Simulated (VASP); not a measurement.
# Ga16As15 (a cell with a defect) in VASP: single point with PBE

Aim: the single point of Ga16As15 (a cell with a defect) with PBE.

Program: VASP 6.6.1. These are calculated values, not measurements. Logs are shortened: lines on timing, memory, paths and dates and some standing lists are left out, and cuts for length are marked.

## 1. The cell of the first run

The cell holds a defect, 31 atoms: a = 9.814 Å, b = 9.814 Å, c = 9.814 Å, α = 109.47°, β = 109.47°, γ = 109.47°.

## 2. Single point, PBE, collinear spin

The input, INCAR:

```
  PREC = Accurate
  ENCUT = 400
  EDIFF = 1E-6
  ISMEAR = -1
  SIGMA = 0.01
  LREAL = Auto
  LASPH = True
  NELM = 200
  ALGO = Normal
  ISIF = 2
  LWAVE = False
  LCHARG = False
  ISPIN = 2
  MAGMOM = 0 0.01 0.01 0.01 0.01 0 0.01 0.01 0.01 0 0 0.01 0.01 0.01 0.01 0 0 0.03 0.06 0.03 0.03 0.04 0.06 0.06 0.02 0 0.04 0.03 0.06 0.03 0
  LORBIT = 11
  NUPDOWN = 1.0
  GGA = PE
  NBANDS = 166
  NELECT = 281.0
  GGA_COMPAT = False
```

The input, KPOINTS:

```
Automatic mesh
0
Gamma
  1 1 1
  0.25 0.25 0.25
```

The input, POSCAR:

```
Ga16As15
1.0
   -5.6661210549      5.6661210549     -5.6661210549
    5.6661210549      5.6661210549      5.6661210549
    5.6661210549     -5.6661210549     -5.6661210549
Ga As
16 15
Direct
    0.0001024006      0.0009037734     -0.0029758367
    0.0029576898      0.2526961824      0.7522309098
   -0.0055904073      0.4965734491      0.4931984883
    0.0011313597      0.7476014888      0.2494111038
    0.2521530276      0.0027480037      0.7518425148
    0.2530117054      0.2540203147      0.5071651806
    0.2548753418      0.4588113522      0.2479649800
    0.2501987712      0.7476661897      0.0031965940
    0.4960796047     -0.0063952062      0.4935394961
    0.4722685555      0.2561743270      0.2481443244
    0.4993421932      0.5003738572     -0.0018605750
    0.5000399572      0.7502218005      0.7460230229
    0.7480617410      0.0001476959      0.2489675989
    0.7495502057      0.2516354572      0.0040833325
    0.7500461381      0.5005132291      0.7466185656
    0.7502976472      0.7514446136      0.5002327256
    0.0031333704      0.0034785088      0.7505661915
    0.0001072519      0.2514933629      0.4977356636
    0.0129206128      0.4983943718      0.2503552022
    0.0044212702      0.7544411150      0.0032140971
    0.2512630537      0.0009358731      0.4973986989
    0.2534685352      0.4987844448      0.0069411624
    0.2510755873      0.7509049889      0.7503580194
    0.4983652920      0.0105357740      0.2499914998
    0.4986316441      0.2535741231      0.0036334962
    0.5035247928      0.5038701982      0.7491227893
    0.4954881156      0.7414873552      0.4922019494
    0.7533382696      0.0041485839      0.0025340896
    0.7511266899      0.2515784643      0.7509696351
    0.7443000433      0.4988037903      0.4950113500
    0.7507033490      0.7501132055      0.2494261305
```

Potentials or basis: VASP PAW PBE potentials, release 64 (Ga_d, As).

Command:

```bash
cat potpaw_PBE.64/Ga_d/POTCAR potpaw_PBE.64/As/POTCAR > POTCAR
mpirun -np 1 vasp_std > vasp.out
```

OUTCAR:

```text
PREC = Accurate
   ENCUT = 400
   EDIFF = 1E-6
   ISMEAR = -1
   LREAL = Auto
   LASPH = True
   NELM = 200
   ISIF = 2
   ISPIN = 2
   LORBIT = 11
   NUPDOWN = 1.0
   GGA = PE
   NELECT = 281.0

 ion  position               nearest neighbor table
   1  0.000  0.001  0.997-  17 2.44  28 2.45  20 2.45
   2  0.003  0.253  0.752-  17 2.44  22 2.46  29 2.46  18 2.48
   3  0.994  0.497  0.493-  18 2.44  19 2.46  30 2.47  23 2.51
   4  0.001  0.748  0.249-  20 2.45  21 2.46  31 2.47  19 2.49
   5  0.252  0.003  0.752-  17 2.44  25 2.45  23 2.46  21 2.49
   6  0.253  0.254  0.507-  26 2.43  18 2.44  21 2.45
   7  0.255  0.459  0.248-  22 2.52  19 2.54  27 2.54
   8  0.250  0.748  0.003-  20 2.44  22 2.47  24 2.48  23 2.49
   9  0.496  0.994  0.494-  21 2.44  24 2.46  27 2.47  29 2.52
  10  0.472  0.256  0.248-  25 2.49  30 2.50  24 2.51
  11  0.499  0.500  0.998-  22 2.44  25 2.44  31 2.46  26 2.47
  12  0.500  0.750  0.746-  26 2.44  27 2.45  23 2.46  28 2.50
  13  0.748  0.000  0.249-  28 2.45  18 2.46  31 2.46  24 2.49
  14  0.750  0.252  0.004-  28 2.44  25 2.47  19 2.48  29 2.49
  15  0.750  0.501  0.747-  26 2.44  30 2.45  29 2.46  20 2.50
  16  0.750  0.751  0.500-  30 2.44  27 2.44  31 2.46  17 2.47
[... 13 lines left out ...]
  30  0.744  0.499  0.495-  16 2.44  15 2.45   3 2.47  10 2.50
  31  0.751  0.750  0.249-  16 2.46  11 2.46  13 2.46   4 2.47

  LATTYP: Found a body centered cubic cell.
 ALAT       =    11.3322421098

  Lattice vectors:

 A1 = (  -5.6661210549,   5.6661210549,  -5.6661210549)
 A2 = (   5.6661210549,   5.6661210549,   5.6661210549)
 A3 = (   5.6661210549,  -5.6661210549,  -5.6661210549)

Analysis of symmetry for initial positions (statically):
=====================================================================
 Subroutine PRICEL returns:
 Original cell was already a primitive cell.

 Routine SETGRP: Setting up the symmetry group for a
 body centered cubic supercell.

 Subroutine GETGRP returns: Found  1 space group operations
 (whereof  1 operations were pure point group operations)
 out of a pool of 48 trial point group operations.

The static configuration has the point symmetry C_1 .

Analysis of symmetry for dynamics (positions and initial velocities):
=====================================================================
 Subroutine PRICEL returns:
 Original cell was already a primitive cell.

 Routine SETGRP: Setting up the symmetry group for a
 body centered cubic supercell.

 Subroutine GETGRP returns: Found  1 space group operations
 (whereof  1 operations were pure point group operations)
 out of a pool of 48 trial point group operations.

The dynamic configuration has the point symmetry C_1 .

Analysis of structural, dynamic, and magnetic symmetry:
=====================================================================
 Subroutine PRICEL returns:
 Original cell was already a primitive cell.

 Routine SETGRP: Setting up the symmetry group for a
 body centered cubic supercell.

 Subroutine GETGRP returns: Found  1 space group operations
 (whereof  1 operations were pure point group operations)
 out of a pool of 48 trial point group operations.

The overall configuration has the point symmetry C_1 .

 Subroutine INISYM returns: Found  1 space group operations
 (whereof  1 operations are pure point group operations),
 and found     1 'primitive' translations

----------------------------------------------------------------------------------------

                                     Primitive cell

  volume of cell :     727.6416

  direct lattice vectors                    reciprocal lattice vectors
    -5.666121055  5.666121055 -5.666121055     0.000000000  0.088243791 -0.088243791
     5.666121055  5.666121055  5.666121055     0.088243791  0.088243791  0.000000000
     5.666121055 -5.666121055 -5.666121055     0.088243791  0.000000000 -0.088243791

  length of vectors
     9.814009549  9.814009549  9.814009549     0.124795565  0.124795565  0.124795565

  position of ions in fractional coordinates (direct lattice)
     0.000102401  0.000903773  0.997024163
     0.002957690  0.252696182  0.752230910
     0.994409593  0.496573449  0.493198488
     0.001131360  0.747601489  0.249411104
     0.252153028  0.002748004  0.751842515
     0.253011705  0.254020315  0.507165181
[... 23 lines left out ...]
     0.744300043  0.498803790  0.495011350
     0.750703349  0.750113205  0.249426130

[... 68 lines left out ...]
   ions per type =              16  15
   NGX,Y,Z   is equivalent  to a cutoff of  10.84, 10.84, 10.84 a.u.
   NGXF,Y,Z  is equivalent  to a cutoff of  21.68, 21.68, 21.68 a.u.
 SYSTEM =  unknown system
   PREC   = accura    normal or accurate (medium, high low for compatibility)
   ISTART =      0    job   : 0-new  1-cont  2-samecut
   ICHARG =      2    charge: 1-file 2-atom 10-const
   ISPIN  =      2    spin polarized calculation?
   LNONCOLLINEAR =      F non collinear calculations
   LSORBIT =      F    spin-orbit coupling
   LASPH  =      T    aspherical Exc in radial PAW
   ENCUT  =  400.0 eV  29.40 Ry    5.42 a.u.  16.00 16.00 16.00*2*pi/ulx,y,z
   NELM   =    200;   NELMIN=  2; NELMDL= -5     # of ELM steps
   EDIFF  = 0.1E-05   stopping-criterion for ELM
   LREAL  =      T    real-space projection
   EDIFFG = 0.1E-04   stopping-criterion for IOM
   NSW    =      0    number of steps for IOM
   IBRION =     -1    ionic relax: 0-MD 1-quasi-New 2-CG
   NFREE  =      0    steps in history (QN), initial steepest desc. (CG)
   ISIF   =      2    stress and relaxation
   ISYM   =      2    0-nonsym 1-usesym 2-fastsym
   POTIM  = 0.5000    time-step for ionic-motion
   TEBEG  =    0.0;   TEEND  =   0.0 temperature during run
   PSTRESS=    0.0 pullay stress
   NELECT =     281.0000    total number of electrons
   NUPDOWN=       1.0000    fix difference up-down
   EMIN   =  10.00;   EMAX   =-10.00  energy-range for DOS
   EFERMI =   0.00;   METHOD = LEGACY
   ISMEAR =    -1;   SIGMA  =   0.01  broadening in eV -4-tet -1-fermi 0-gaus
   EFERMI_NEDOS =   21; number of points for ismear=-14 and -15
   IALGO  =     38    algorithm
   IMIX   =      4    mixing-type and parameters
     AMIX     =   0.40;   BMIX     =  1.00
     AMIX_MAG =   1.60;   BMIX_MAG =  1.00
  volume/ion in A,a.u.               =      23.47       158.40
  Fermi-wavevector in a.u.,A,eV,Ry     =   1.192169  2.252872 19.337505  1.421266
  Thomas-Fermi vector in A             =   2.328213
   LORBIT       =     11    0 simple, 1 ext, 2 COOP (PROOUT), +10 PAW based schemes
   GGA     = PE    functional components
   LHFCALC =     F    Hartree Fock is set to
   AEXX    =    0.0000 exact exchange contribution
   IVDW    =     0    specifies the selected vdW correction
   LEPSILON=     F    determine dielectric tensor
   LRPA    =     F    only Hartree local field effects (RPA)
 spin polarized calculation
  energy-cutoff  :      400.00
  volume of cell :      727.64
 maximum number of plane-waves:     13172
 NGX is ok and might be reduce to    64
   NGX = 31   NGY = 31   NGZ = 31

 number of electron     281.0000007 magnetization       1.0000201

 Free energy of the ion-electron system (eV)
  ---------------------------------------------------
  ext. energy  EPLUGINS =         0.00000000
  ---------------------------------------------------
  free energy    TOTEN  =      -130.13369838 eV

  energy without entropy =     -130.13139756  energy(sigma->0) =     -130.13254797

 E-fermi :   3.0932     XC(G=0):  -9.3671

 val. band max:        3.0543182124   @ k =   0.2500   0.2500   0.2500
 cond. band min:       3.1307210315   @ k =   0.2500   0.2500   0.2500
 fundamental gap:      0.0764028191
 Fermi energy:         3.2597811189

 spin component 1

 k-point     1 :       0.2500    0.2500    0.2500
  band No.  band energies     occupation
      1     -11.4210      1.00000
      2     -11.4200      1.00000
      3     -11.4188      1.00000
      4     -11.4005      1.00000
      5     -11.3985      1.00000
      6     -11.3938      1.00000
[... 144 lines left out ...]
    151       5.8665      0.00000
    152       5.8994      0.00000
 Fermi energy:         3.0932435329

 spin component 2

 k-point     1 :       0.2500    0.2500    0.2500
  band No.  band energies     occupation
      1     -11.4213      1.00000
      2     -11.4197      1.00000
      3     -11.4191      1.00000
      4     -11.4003      1.00000
      5     -11.3988      1.00000
      6     -11.3943      1.00000
[... 144 lines left out ...]
    151       5.8965      0.00000
    152       5.9197      0.00000
 [bands above 152 left out]

------------------------ aborting loop because EDIFF is reached ----------------------------------------

  FORCE on cell =-STRESS in cart. coord.  units (eV):
  Direction    XX          YY          ZZ          XY          YZ          ZX
  --------------------------------------------------------------------------------------
  -------------------------------------------------------------------------------------
  Total      -11.0791843     -6.6476127    -11.4224302     -0.9040590      0.7470100      1.3212143
  in kB      -24.3950004    -14.6372251    -25.1507857     -1.9906267      1.6448241      2.9091514
  external PRESSURE =     -21.3943371 kB  Pullay stress =       0.0000000 kB

 VOLUME and BASIS-vectors are now :
 -----------------------------------------------------------------------------
  energy-cutoff  :      400.00
  volume of cell :      727.64
      direct lattice vectors                 reciprocal lattice vectors
    -5.666121055  5.666121055 -5.666121055     0.000000000  0.088243791 -0.088243791
     5.666121055  5.666121055  5.666121055     0.088243791  0.088243791  0.000000000
     5.666121055 -5.666121055 -5.666121055     0.088243791  0.000000000 -0.088243791

 POSITION                                       TOTAL-FORCE (eV/Angst)
 -----------------------------------------------------------------------------------
      5.65380     -5.64356     -5.64472        -0.005965      0.004533      0.017264
      5.67728     -2.81367     -2.84718         0.002147     -0.012919      0.002173
     -0.02628      5.65357     -5.61532         0.013945      0.007767     -0.001453
      5.64278      2.82922      2.81640        -0.017291     -0.013830      0.008153
      2.84687     -2.81573     -5.67319        -0.001002     -0.015140      0.010016
      2.87937     -0.00075     -2.86794        -0.009090     -0.000576      0.006903
[... 23 lines left out ...]
      1.41378      4.23878     -4.19581         0.002442     -0.014271     -0.000780
      1.40993      7.09053     -1.41662         0.011089      0.003714     -0.012850
 -----------------------------------------------------------------------------------
    total drift:                               -0.002689      0.028843     -0.000044

  FREE ENERGIE OF THE ION-ELECTRON SYSTEM (eV)
  ---------------------------------------------------
  free  energy   TOTEN  =      -130.1336983783 eV

  energy  without entropy=     -130.1313975614  energy(sigma->0) =     -130.13254797

 total charge

# of ion       s       p       d       tot
------------------------------------------
    1        0.914   0.661   9.971  11.547
    2        0.871   0.772   9.989  11.632
    3        0.873   0.763   9.987  11.623
    4        0.870   0.765   9.988  11.623
    5        0.870   0.773   9.989  11.633
    6        0.915   0.666   9.972  11.554
[... 23 lines left out ...]
   30        1.207   1.567   0.029   2.803
   31        1.202   1.573   0.029   2.804
--------------------------------------------------
tot         32.225  35.249 160.164 227.638

 magnetization (x)

# of ion       s       p       d       tot
------------------------------------------
    1       -0.001  -0.002   0.000  -0.003
    2       -0.001   0.010   0.003   0.012
    3       -0.002   0.013   0.004   0.016
    4       -0.001   0.007   0.002   0.008
    5       -0.001   0.008   0.002   0.009
    6       -0.001  -0.002   0.000  -0.002
[... 23 lines left out ...]
   30        0.000   0.027   0.000   0.028
   31       -0.000   0.003   0.000   0.003
--------------------------------------------------
tot         -0.011   0.570   0.045   0.604
```

Run time: 18 min. Hardware: 1 thread of Intel Xeon 8259CL, shared host; peak memory 0.79 GiB.

What came out:

```yaml
Free_energy: -130.1337 eV
Largest_force: 0.030 eV/Å
Net_moment: 1.00 μB per cell
Site_moments: Ga -0.00, +0.01, +0.02, +0.00 (each value once); As +0.00, +0.03, +0.06, +0.04, +0.02, -0.00 (each value once) μB
Valence_electrons_inside_the_program's_atomic_spheres: Ga 11.55, 11.63, 11.62, 11.48, 11.50, 11.65 (each value once); As 2.82, 2.81, 2.78, 2.80, 2.79 (each value once)
```

Forces in eV/Å, atoms in the order of the input:
```
Ga  -0.006  0.005  0.017
Ga   0.002 -0.013  0.002
Ga   0.014  0.008 -0.001
Ga  -0.017 -0.014  0.008
Ga  -0.001 -0.015  0.010
Ga  -0.009 -0.001  0.007
Ga  -0.003 -0.008 -0.014
Ga   0.014  0.022  0.000
Ga   0.008 -0.005  0.001
Ga   0.022 -0.001  0.006
Ga  -0.005 -0.001  0.012
Ga   0.007 -0.005  0.005
Ga   0.005 -0.005  0.007
Ga   0.013 -0.001 -0.009
Ga  -0.001 -0.003  0.002
Ga  -0.006 -0.007  0.015
As   0.013  0.002 -0.024
As  -0.008  0.012  0.006
As  -0.006 -0.018  0.011
As   0.018  0.012  0.001
As   0.004  0.017 -0.002
As  -0.007  0.004 -0.019
As  -0.008  0.009  0.005
As  -0.016 -0.026 -0.002
As  -0.001 -0.001 -0.006
As   0.002  0.004  0.002
As  -0.018  0.001 -0.016
As  -0.009  0.016 -0.010
As  -0.016  0.021 -0.001
As   0.002 -0.014 -0.001
As   0.011  0.004 -0.013
```

Caveat: the k points lie up to 0.78 Å⁻¹ apart; the cell carries a net charge on a neutralising background, which shifts energy and pressure; the cell is charged against a uniform background, so pressure and absolute levels hang on convention; the total moment is fixed, so each spin has its own Fermi level.
